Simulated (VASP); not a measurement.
# SiRh3 (I4/mmm) in VASP: single point with PBE

Aim: the single point of SiRh3 with PBE.

Everything below comes from runs of VASP 6.6.1. Logs are shortened: lines on timing, memory, paths and dates and some standing lists are left out, and cuts for length are marked.

**1. The cell of the first run**

Symmetry: I4/mmm, No. 139, tetragonal system. The conventional cell has a = 3.868 Å, b = 3.868 Å, c = 7.781 Å, α = 90.00°, β = 90.00°, γ = 90.00°. Within 3.6 Å of Si (site symmetry 4/mmm) lie 12 Rh at 2.74 Å. Within 3.6 Å of Rh (site symmetry -4m2) lie 8 Rh at 2.74 Å and 4 Si at 2.74 Å. Within 3.6 Å of Rh (site symmetry 4/mmm) lie 4 Si at 2.74 Å and 8 Rh at 2.74 Å.

**2. Single point, PBE (strained)**

INCAR

```
SYSTEM = SiRh3
  ALGO = Normal
  EDIFF = 1E-6
  ENCUT = 520
  GGA = PE
  ISIF = 2
  ISMEAR = 0
  LASPH = .TRUE.
  LCHARG = .FALSE.
  LREAL = .FALSE.
  LWAVE = .FALSE.
  NBANDS = 32
  NELM = 100
  PREC = Accurate
  SIGMA = 0.1
```

KPOINTS

```
k-points
0
G
  16 16 16
  0 0 0
```

POSCAR

```
SiRh3
1.0
   -1.9339740493      1.9339740493      3.8902752022
    1.9339740493     -1.9339740493      3.8902752022
    1.9339740493      1.9339740493     -3.8902752022
Si Rh
1 3
Direct
    0.0000000000      0.0000000000      0.0000000000
    0.7500000000      0.2500000000      0.5000000000
    0.2500000000      0.7500000000      0.5000000000
    0.5000000000      0.5000000000      0.0000000000
```

Potentials or basis: VASP PAW PBE potentials, release 64 (Si, Rh_pv).

Command:

```console
$ cat potpaw_PBE.64/Si/POTCAR potpaw_PBE.64/Rh_pv/POTCAR > POTCAR
$ mpirun -np 1 vasp_std > vasp.out
```

OUTCAR:

```text
SYSTEM = SiRh3
   EDIFF = 1E-6
   ENCUT = 520
   GGA = PE
   ISIF = 2
   ISMEAR = 0
   LASPH = .TRUE.
   LREAL = .FALSE.
   NELM = 100
   PREC = Accurate

 ion  position               nearest neighbor table
   1  0.000  0.000  0.000-   4 2.74   4 2.74   4 2.74   4 2.74   3 2.74   2 2.74   3 2.74   2 2.74
                             2 2.74   2 2.74   3 2.74   3 2.74
   2  0.750  0.250  0.500-   3 2.74   3 2.74   3 2.74   3 2.74   4 2.74   1 2.74   4 2.74   1 2.74
                             4 2.74   4 2.74   1 2.74   1 2.74
   3  0.250  0.750  0.500-   2 2.74   2 2.74   2 2.74   2 2.74   4 2.74   1 2.74   4 2.74   1 2.74
                             1 2.74   1 2.74   4 2.74   4 2.74
   4  0.500  0.500  0.000-   1 2.74   1 2.74   1 2.74   1 2.74   3 2.74   2 2.74   3 2.74   2 2.74
                             3 2.74   3 2.74   2 2.74   2 2.74

  LATTYP: Found a body centered tetragonal cell.
 ALAT       =     3.8679480986
 C/A-ratio  =     2.0115446759

  Lattice vectors:

 A1 = (  -1.9339740493,   1.9339740493,   3.8902752022)
 A2 = (   1.9339740493,  -1.9339740493,   3.8902752022)
 A3 = (   1.9339740493,   1.9339740493,  -3.8902752022)

Analysis of symmetry for initial positions (statically):
=====================================================================
 Subroutine PRICEL returns:
 Original cell was already a primitive cell.

 Routine SETGRP: Setting up the symmetry group for a
 body centered tetragonal supercell.

 Subroutine GETGRP returns: Found 16 space group operations
 (whereof 16 operations were pure point group operations)
 out of a pool of 16 trial point group operations.

The static configuration has the point symmetry D_4h.

Analysis of symmetry for dynamics (positions and initial velocities):
=====================================================================
 Subroutine PRICEL returns:
 Original cell was already a primitive cell.

 Routine SETGRP: Setting up the symmetry group for a
 body centered tetragonal supercell.

 Subroutine GETGRP returns: Found 16 space group operations
 (whereof 16 operations were pure point group operations)
 out of a pool of 16 trial point group operations.

The dynamic configuration has the point symmetry D_4h.

 Subroutine INISYM returns: Found 16 space group operations
 (whereof 16 operations are pure point group operations),
 and found     1 'primitive' translations

----------------------------------------------------------------------------------------

                                     Primitive cell

  volume of cell :      58.2025

  direct lattice vectors                    reciprocal lattice vectors
    -1.933974049  1.933974049  3.890275202     0.000000000  0.258535010  0.128525612
     1.933974049 -1.933974049  3.890275202     0.258535010  0.000000000  0.128525612
     1.933974049  1.933974049 -3.890275202     0.258535010  0.258535010  0.000000000

  length of vectors
     4.755497071  4.755497071  4.755497071     0.288719906  0.288719906  0.365623717

  position of ions in fractional coordinates (direct lattice)
     0.000000000  0.000000000  0.000000000
     0.750000000  0.250000000  0.500000000
     0.250000000  0.750000000  0.500000000
     0.500000000  0.500000000  0.000000000

  ion indices of the primitive-cell ions
   primitive index   ion index
                 1           1
                 2           2
                 3           3
                 4           4

----------------------------------------------------------------------------------------

 KPOINTS: k-points

Automatic generation of k-mesh.
 Grid dimensions read from file:
 generate k-points for:   16   16   16

 Generating k-lattice:

  Cartesian coordinates                     Fractional coordinates (reciprocal lattice)
     0.000000000  0.016158438  0.008032851     0.062500000  0.000000000  0.000000000
     0.016158438  0.000000000  0.008032851     0.000000000  0.062500000  0.000000000
     0.016158438  0.016158438  0.000000000     0.000000000  0.000000000  0.062500000

  Length of vectors
     0.018044994  0.018044994  0.022851482

  Shift w.r.t. Gamma in fractional coordinates (k-lattice)
     0.000000000  0.000000000  0.000000000

 Subroutine IBZKPT returns following result:
 ===========================================

 Found    349 irreducible k-points:

 Following reciprocal coordinates:
            Coordinates               Weight
  0.000000  0.000000  0.000000      1.000000
  0.062500  0.000000  0.000000      8.000000
  0.125000  0.000000  0.000000      8.000000
  0.187500 -0.000000  0.000000      8.000000
  0.250000  0.000000  0.000000      8.000000
  0.312500  0.000000  0.000000      8.000000
[... 16 lines left out ...]
 -0.125000  0.062500  0.000000     16.000000
 -0.062500  0.062500  0.000000      4.000000
 [... further k-points ...]
   k-points           NKPTS =    349   k-points in BZ     NKDIM =    349   number of bands    NBANDS=     32
   number of dos      NEDOS =    301   number of ions     NIONS =      4
   total plane-waves  NPLWV =  46656
   dimension x,y,z NGX =    36 NGY =   36 NGZ =   36
   dimension x,y,z NGXF=    72 NGYF=   72 NGZF=   72
   ions per type =               1   3
   NGX,Y,Z   is equivalent  to a cutoff of  12.59, 12.59, 12.59 a.u.
   NGXF,Y,Z  is equivalent  to a cutoff of  25.17, 25.17, 25.17 a.u.
 SYSTEM =  SiRh3
   PREC   = accura    normal or accurate (medium, high low for compatibility)
   ISTART =      0    job   : 0-new  1-cont  2-samecut
   ICHARG =      2    charge: 1-file 2-atom 10-const
   ISPIN  =      1    spin polarized calculation?
   LNONCOLLINEAR =      F non collinear calculations
   LSORBIT =      F    spin-orbit coupling
   LASPH  =      T    aspherical Exc in radial PAW
   ENCUT  =  520.0 eV  38.22 Ry    6.18 a.u.   8.84  8.84  8.84*2*pi/ulx,y,z
   NELM   =    100;   NELMIN=  2; NELMDL= -5     # of ELM steps
   EDIFF  = 0.1E-05   stopping-criterion for ELM
   LREAL  =      F    real-space projection
   EDIFFG = 0.1E-04   stopping-criterion for IOM
   NSW    =      0    number of steps for IOM
   IBRION =     -1    ionic relax: 0-MD 1-quasi-New 2-CG
   NFREE  =      0    steps in history (QN), initial steepest desc. (CG)
   ISIF   =      2    stress and relaxation
   ISYM   =      2    0-nonsym 1-usesym 2-fastsym
   POTIM  = 0.5000    time-step for ionic-motion
   TEBEG  =    0.0;   TEEND  =   0.0 temperature during run
   PSTRESS=    0.0 pullay stress
   NELECT =      49.0000    total number of electrons
   NUPDOWN=      -1.0000    fix difference up-down
   EMIN   =  10.00;   EMAX   =-10.00  energy-range for DOS
   EFERMI =   0.00;   METHOD = LEGACY
   ISMEAR =     0;   SIGMA  =   0.10  broadening in eV -4-tet -1-fermi 0-gaus
   EFERMI_NEDOS =   21; number of points for ismear=-14 and -15
   IALGO  =     38    algorithm
   IMIX   =      4    mixing-type and parameters
     AMIX     =   0.40;   BMIX     =  1.00
     AMIX_MAG =   1.60;   BMIX_MAG =  1.00
  volume/ion in A,a.u.               =      14.55        98.19
  Fermi-wavevector in a.u.,A,eV,Ry     =   1.545823  2.921181 32.512041  2.389568
  Thomas-Fermi vector in A             =   2.651146
   LORBIT       =      0    0 simple, 1 ext, 2 COOP (PROOUT), +10 PAW based schemes
   GGA     = PE    functional components
   LHFCALC =     F    Hartree Fock is set to
   AEXX    =    0.0000 exact exchange contribution
   IVDW    =     0    specifies the selected vdW correction
   LEPSILON=     F    determine dielectric tensor
   LRPA    =     F    only Hartree local field effects (RPA)
 non-spin polarized calculation
 Gauss-broadening in eV      SIGMA  =   0.10
  energy-cutoff  :      520.00
  volume of cell :       58.20
 maximum number of plane-waves:      1582
   NGX = 17   NGY = 17   NGZ = 17

 number of electron      49.0000004 magnetization

 Free energy of the ion-electron system (eV)
  ---------------------------------------------------
  ext. energy  EPLUGINS =         0.00000000
  ---------------------------------------------------
  free energy    TOTEN  =       -28.41126714 eV

  energy without entropy =      -28.38107246  energy(sigma->0) =      -28.39616980

 E-fermi :  10.6999     XC(G=0): -13.0225

 val. band max:       10.6991291352   @ k =   0.5000   0.3750   0.0000
 cond. band min:      10.7001198632   @ k =   0.2500   0.2500   0.1250
 fundamental gap:      0.0009907280
 Fermi energy:        10.6998904102

 k-point     1 :       0.0000    0.0000    0.0000
  band No.  band energies     occupation
      1     -35.9665      2.00000
      2     -35.8190      2.00000
      3     -35.8190      2.00000
      4     -35.8043      2.00000
      5     -35.8043      2.00000
      6     -35.6625      2.00000
[... 24 lines left out ...]
     31      17.4010      0.00000
     32      18.0709      0.00000

 k-point     2 :       0.0625    0.0000    0.0000
  band No.  band energies     occupation
      1     -35.9656      2.00000
      2     -35.8233      2.00000
      3     -35.8233      2.00000
      4     -35.7991      2.00000
      5     -35.7975      2.00000
      6     -35.6596      2.00000
[... 24 lines left out ...]
     31      17.5014      0.00000
     32      18.0538      0.00000

 k-point     3 :       0.1250    0.0000    0.0000
  band No.  band energies     occupation
      1     -35.9627      2.00000
      2     -35.8327      2.00000
      3     -35.8293      2.00000
      4     -35.7867      2.00000
      5     -35.7840      2.00000
      6     -35.6520      2.00000
[... 24 lines left out ...]
     31      17.7744      0.00000
     32      18.0402      0.00000

 k-point     4 :       0.1875   -0.0000    0.0000
  band No.  band energies     occupation
      1     -35.9571      2.00000
      2     -35.8436      2.00000
      3     -35.8340      2.00000
      4     -35.7694      2.00000
      5     -35.7672      2.00000
      6     -35.6424      2.00000
[... 654 lines left out ...]
     31      17.7660      0.00000
     32      18.1010      0.00000

 k-point    23 :      -0.1250    0.0625    0.0000
  band No.  band energies     occupation
      1     -35.9659      2.00000
      2     -35.8239      2.00000
      3     -35.8206      2.00000
      4     -35.7970      2.00000
      5     -35.7884      2.00000
      6     -35.6495      2.00000
[... 24 lines left out ...]
     31      17.4213      0.00000
     32      18.0275      0.00000

 k-point    24 :      -0.0625    0.0625    0.0000
  band No.  band energies     occupation
      1     -35.9667      2.00000
      2     -35.8176      2.00000
      3     -35.8110      2.00000
      4     -35.8069      2.00000
      5     -35.8047      2.00000
      6     -35.6569      2.00000
[... 24 lines left out ...]
     31      17.2636      0.00000
     32      18.0306      0.00000

 [... further k-points ...]

------------------------ aborting loop because EDIFF is reached ----------------------------------------

  FORCE on cell =-STRESS in cart. coord.  units (eV):
  Direction    XX          YY          ZZ          XY          YZ          ZX
  --------------------------------------------------------------------------------------
  -------------------------------------------------------------------------------------
  Total       -3.9996377     -3.9996377     -6.9027926      0.0000000      0.0000000      0.0000000
  in kB     -110.1005881   -110.1005881   -190.0175911      0.0000000      0.0000000      0.0000000
  external PRESSURE =    -136.7395891 kB  Pullay stress =       0.0000000 kB

 VOLUME and BASIS-vectors are now :
 -----------------------------------------------------------------------------
  energy-cutoff  :      520.00
  volume of cell :       58.20
      direct lattice vectors                 reciprocal lattice vectors
    -1.933974049  1.933974049  3.890275202     0.000000000  0.258535010  0.128525612
     1.933974049 -1.933974049  3.890275202     0.258535010  0.000000000  0.128525612
     1.933974049  1.933974049 -3.890275202     0.258535010  0.258535010  0.000000000

 POSITION                                       TOTAL-FORCE (eV/Angst)
 -----------------------------------------------------------------------------------
      0.00000      0.00000      0.00000         0.000000     -0.000000     -0.000000
     -0.00000      1.93397      1.94514        -0.000000     -0.000000      0.000000
      1.93397     -0.00000      1.94514        -0.000000      0.000000      0.000000
      0.00000      0.00000      3.89028         0.000000     -0.000000     -0.000000
 -----------------------------------------------------------------------------------
    total drift:                               -0.000000      0.000000     -0.000000

  FREE ENERGIE OF THE ION-ELECTRON SYSTEM (eV)
  ---------------------------------------------------
  free  energy   TOTEN  =       -28.4112671438 eV

  energy  without entropy=      -28.3810724574  energy(sigma->0) =      -28.39616980
```

Run time: 8.1 min. Hardware: 1 thread of Intel Xeon Platinum 8259CL at 2.50GHz (Skylake/Cascade Lake), shared host; peak memory 0.59 GiB.

What came out:

```yaml
Free_energy: -28.4113 eV
Pressure: -13.7 GPa
Band_gap_on_the_k_mesh: zero (an odd number of electrons rules out a gap without spin polarisation)
```

Stress tensor (GPa, compression positive):
```
-11.01   0.00   0.00
  0.00 -11.01   0.00
  0.00   0.00 -19.00
```

Caveat: the cell differs from its parent crystal (strained); the stress differs along the axes, from -19 to -11 GPa.
